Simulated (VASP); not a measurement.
# Ga2Cu (P4/mmm) in VASP: a series of runs, part 4 of 4

VASP 6.6.1.

## Step 5: Electric field gradients, PBEsol (16.52 Å³/atom)

This run uses another cell than the first one, of 16.52 Å³/atom.

Input file INCAR:

```
SYSTEM = Ga2Cu
ALGO     = Normal         ! electronic algorithm
EDIFF    = 1E-8           ! SCF threshold, eV
ENCUT    = 520            ! plane-wave cutoff, eV
GGA      = PS             ! functional
ISIF     = 2              ! what is computed and relaxed
ISMEAR   = -1             ! smearing method
LASPH    = .TRUE.         ! aspherical terms in the spheres
LCHARG   = .FALSE.        ! write CHGCAR
LEFG     = .TRUE.       
LREAL    = .FALSE.        ! projectors in reciprocal space
LWAVE    = .FALSE.        ! write WAVECAR
NBANDS   = 26             ! bands
NELM     = 100            ! most SCF steps
PREC     = Accurate       ! precision mode
SIGMA    = 0.08           ! smearing width, eV
```

Input file KPOINTS:

```
k-points
0
G
  14 14 7
  0 0 0
```

Input file POSCAR:

```
Ga2Cu
1.0
    2.8855042874      0.0000000000      0.0000000000
    0.0000000000      2.8855042874      0.0000000000
    0.0000000000      0.0000000000      5.9535192701
Ga Cu
2 1
Direct
    0.5000000000      0.5000000000      0.2950000000
    0.5000000000      0.5000000000      0.7050000000
    0.0000000000      0.0000000000      0.0000000000
```

Potentials or basis: VASP PAW PBE potentials, release 64 (Ga_d, Cu).

Run with:

```sh
cat potpaw_PBE.64/Ga_d/POTCAR potpaw_PBE.64/Cu/POTCAR > POTCAR
mpirun -np 1 vasp_std > vasp.out
```

OUTCAR:

```text
SYSTEM = Ga2Cu
   EDIFF = 1E-8
   ENCUT = 520
   GGA = PS
   ISIF = 2
   ISMEAR = -1
   LASPH = .TRUE.
   LREAL = .FALSE.
   NELM = 100
   PREC = Accurate

 ion  position               nearest neighbor table
   1  0.500  0.500  0.295-   2 2.44   3 2.69   3 2.69   3 2.69   3 2.69
   2  0.500  0.500  0.705-   1 2.44   3 2.69   3 2.69   3 2.69   3 2.69
   3  0.000  0.000  0.000-   1 2.69   2 2.69   1 2.69   2 2.69   1 2.69   2 2.69   1 2.69   2 2.69

  LATTYP: Found a simple tetragonal cell.
 ALAT       =     2.8855042874
 C/A-ratio  =     2.0632508834

  Lattice vectors:

 A1 = (   2.8855042874,   0.0000000000,   0.0000000000)
 A2 = (   0.0000000000,   2.8855042874,   0.0000000000)
 A3 = (   0.0000000000,   0.0000000000,   5.9535192701)

Analysis of symmetry for initial positions (statically):
=====================================================================
 Subroutine PRICEL returns:
 Original cell was already a primitive cell.

 Routine SETGRP: Setting up the symmetry group for a
 simple tetragonal supercell.

 Subroutine GETGRP returns: Found 16 space group operations
 (whereof 16 operations were pure point group operations)
 out of a pool of 16 trial point group operations.

The static configuration has the point symmetry D_4h.

Analysis of symmetry for dynamics (positions and initial velocities):
=====================================================================
 Subroutine PRICEL returns:
 Original cell was already a primitive cell.

 Routine SETGRP: Setting up the symmetry group for a
 simple tetragonal supercell.

[... 158 lines left out ...]
 fundamental gap:      0.0185013333
 Fermi energy:         5.8384580739

 k-point     1 :       0.0000    0.0000    0.0000
  band No.  band energies     occupation
      1      -9.2811      2.00000
      2      -9.2085      2.00000
      3      -9.1601      2.00000
      4      -8.9890      2.00000
      5      -8.9890      2.00000
      6      -8.8767      2.00000
[... 685 lines left out ...]
     25      15.1162      0.00000
     26      15.5931      0.00000

 [... further k-points ...]
[... 5 lines left out ...]
  --------------------------------------------------------------------------------------
  -------------------------------------------------------------------------------------
  Total       -2.5083577     -2.5083577     -1.7874936      0.0000000      0.0000000     -0.0000000
  in kB      -81.0742318    -81.0742318    -57.7747239      0.0000000      0.0000000     -0.0000000
  external PRESSURE =     -73.3077291 kB  Pullay stress =       0.0000000 kB

 VOLUME and BASIS-vectors are now :
 -----------------------------------------------------------------------------
  energy-cutoff  :      520.00
  volume of cell :       49.57
      direct lattice vectors                 reciprocal lattice vectors
     2.885504287  0.000000000  0.000000000     0.346559873  0.000000000  0.000000000
     0.000000000  2.885504287  0.000000000     0.000000000  0.346559873  0.000000000
     0.000000000  0.000000000  5.953519270     0.000000000  0.000000000  0.167967878

 POSITION                                       TOTAL-FORCE (eV/Angst)
 -----------------------------------------------------------------------------------
      1.44275      1.44275      1.75629        -0.000000      0.000000     -0.969775
      1.44275      1.44275      4.19723         0.000000      0.000000      0.969775
      0.00000      0.00000      0.00000         0.000000     -0.000000     -0.000000
 -----------------------------------------------------------------------------------
    total drift:                                0.000000     -0.000000      0.000000

  FREE ENERGIE OF THE ION-ELECTRON SYSTEM (eV)
  ---------------------------------------------------
  free  energy   TOTEN  =       -11.1495513130 eV

  energy  without entropy=      -11.1299198323  energy(sigma->0) =      -11.13973557

 Electric field gradients (V/A^2)
---------------------------------------------------------------------
 ion       V_xx      V_yy      V_zz      V_xy      V_xz      V_yz
---------------------------------------------------------------------
   1      26.467    26.467   -52.934     0.000    -0.000    -0.000
   2      26.467    26.467   -52.934    -0.000     0.000     0.000
   3      -1.243    -1.243     2.485     0.000     0.000     0.000
---------------------------------------------------------------------

 Electric field gradients after diagonalization (V/A^2)
 (convention: |V_zz| > |V_xx| > |V_yy|)
----------------------------------------------------------------------
 ion       V_xx      V_yy      V_zz     asymmetry (V_yy - V_xx)/ V_zz
----------------------------------------------------------------------
   1      26.467    26.467   -52.934       0.000
   2      26.467    26.467   -52.934       0.000
   3      -1.243    -1.243     2.485       0.000
----------------------------------------------------------------------

           NMR quadrupolar parameters

 Cq : quadrupolar parameter    Cq=e*Q*V_zz/h
 eta: asymmetry parameters     (V_yy - V_xx)/ V_zz
 Q  : nuclear electric quadrupole moment in mb (millibarn)
----------------------------------------------------------------------
 ion       Cq(MHz)       eta       Q (mb)
----------------------------------------------------------------------
   1      -0.128       0.000       1.000
   2      -0.128       0.000       1.000
   3       0.006       0.000       1.000
----------------------------------------------------------------------
```

OSZICAR:

```text
N       E                     dE             d eps       ncg     rms          rms(c)
DAV:   1     0.234793524800E+03    0.23479E+03   -0.17718E+04  7952   0.263E+03
DAV:   2     0.112182149671E+02   -0.22358E+03   -0.21581E+03  7584   0.445E+02
DAV:   3    -0.124984810260E+02   -0.23717E+02   -0.23344E+02  8630   0.136E+02
DAV:   4    -0.129868220335E+02   -0.48834E+00   -0.48679E+00  9122   0.211E+01
DAV:   5    -0.130003499582E+02   -0.13528E-01   -0.13525E-01  9986   0.363E+00    0.127E+01
DAV:   6    -0.150981699159E+02   -0.20978E+01   -0.37484E+01  9522   0.115E+02    0.113E+01
DAV:   7    -0.113243510376E+02    0.37738E+01   -0.95873E+00 10318   0.598E+01    0.294E+00
DAV:   8    -0.112318449673E+02    0.92506E-01   -0.22992E+00 10750   0.263E+01    0.248E+00
DAV:   9    -0.111485307530E+02    0.83314E-01   -0.47885E-01 10146   0.117E+01    0.161E-01
DAV:  10    -0.111496750292E+02   -0.11443E-02   -0.19245E-02 10162   0.160E+00    0.908E-02
DAV:  11    -0.111495509632E+02    0.12407E-03   -0.71928E-04 11240   0.415E-01    0.202E-02
DAV:  12    -0.111495513761E+02   -0.41288E-06   -0.46707E-05 10508   0.676E-02    0.463E-03
DAV:  13    -0.111495514423E+02   -0.66178E-07   -0.31151E-06  9900   0.223E-02    0.117E-03
DAV:  14    -0.111495513827E+02    0.59620E-07   -0.31327E-07  9810   0.705E-03    0.106E-03
DAV:  15    -0.111495513421E+02    0.40557E-07   -0.85681E-08  8764   0.534E-03    0.246E-04
DAV:  16    -0.111495513203E+02    0.21776E-07   -0.70797E-09  4756   0.704E-04    0.258E-04
DAV:  17    -0.111495513130E+02    0.73323E-08   -0.80239E-09  4316   0.186E-03
   1 F= -.11149551E+02 E0= -.11139736E+02  d E =-.196315E-01
```

stdout:

```text
POSCAR found type information on POSCAR GaCu
 POSCAR found :  2 types and       3 ions
 scaLAPACK will be used
 -----------------------------------------------------------------------------
|                                                                             |
|                                                                             |
|     You enforced a specific xc type in the INCAR file but a different       |
|     I HOPE YOU KNOW WHAT YOU ARE DOING!                                     |
|                                                                             |
 -----------------------------------------------------------------------------

 LDA part: xc-table for (Slater+PW92), standard interpolation
 POSCAR, INCAR and KPOINTS ok, starting setup
 FFT: planning ... GRIDC
 FFT: planning ... GRID_SOFT
 FFT: planning ... GRID
 WAVECAR not read
 entering main loop
ion   1

ion   2

ion   3
```

Run time: 4.9 min. Hardware: 1 thread of Intel Xeon 8259CL, shared host; peak memory 0.3 GiB.

What came out:

| Quantity | Value |
| --- | --- |
| Free energy | -11.1496 eV |
| Pressure | -7.3 GPa |
| Largest force | 0.970 eV/Å |
| Band gap on the k mesh | zero (an odd number of electrons rules out a gap without spin polarisation) |
| Largest electric field gradient by atom | Ga -52.9; Cu +2.5 V/Å² |

Forces in eV/Å, atoms in the order of the input:
```
Ga   0.000  0.000 -0.970
Ga   0.000  0.000  0.970
Cu   0.000  0.000  0.000
```

Electric field gradients, principal values (V/Å²):
```csv
atom,least,middle,greatest (by size)
1 Ga,26.467,26.467,-52.934
2 Ga,26.467,26.467,-52.934
3 Cu,-1.243,-1.243,2.485
```

Caveat: the cell stands under tension; without QUAD_EFG the Cq values of the log hold for a quadrupole moment of 1 mb, not for the nuclei; the PAW data sets were made with another functional, which shifts forces and pressure a little.

## Step 6: Overview

| cell | gap on the mesh (eV) | pressure (GPa) | largest force (eV/Å) |
| --- | --- | --- | --- |
| a = 2.792, b = 2.792, c = 5.760 Å, 3 atoms | none | 0.2 | 1.06 |
| a = 2.821, b = 2.821, c = 5.819 Å, 3 atoms | none | -2.6 | 1.03 |
| a = 2.849, b = 2.849, c = 5.878 Å, 3 atoms | none | -4.9 | 1.00 |
| a = 2.886, b = 2.886, c = 5.954 Å, 3 atoms | none | -7.3 | 0.97 |

Alike in all rows: task electric field gradients; level PBEsol; potentials or basis VASP PAW PBE potentials, release 64 (Ga_d, Cu); no spin polarisation; k mesh 14 × 14 × 7; cutoff (eV) 520; smearing fermi-dirac 0.08 eV.

Caveats: the PAW data sets were made with another functional, which shifts forces and pressure a little; the cell stands under tension (at least some runs).

Absolute energies hang on the potentials; compare differences alone.

The gap in the log of VASP goes by the Fermi energy; the results here count the filled bands.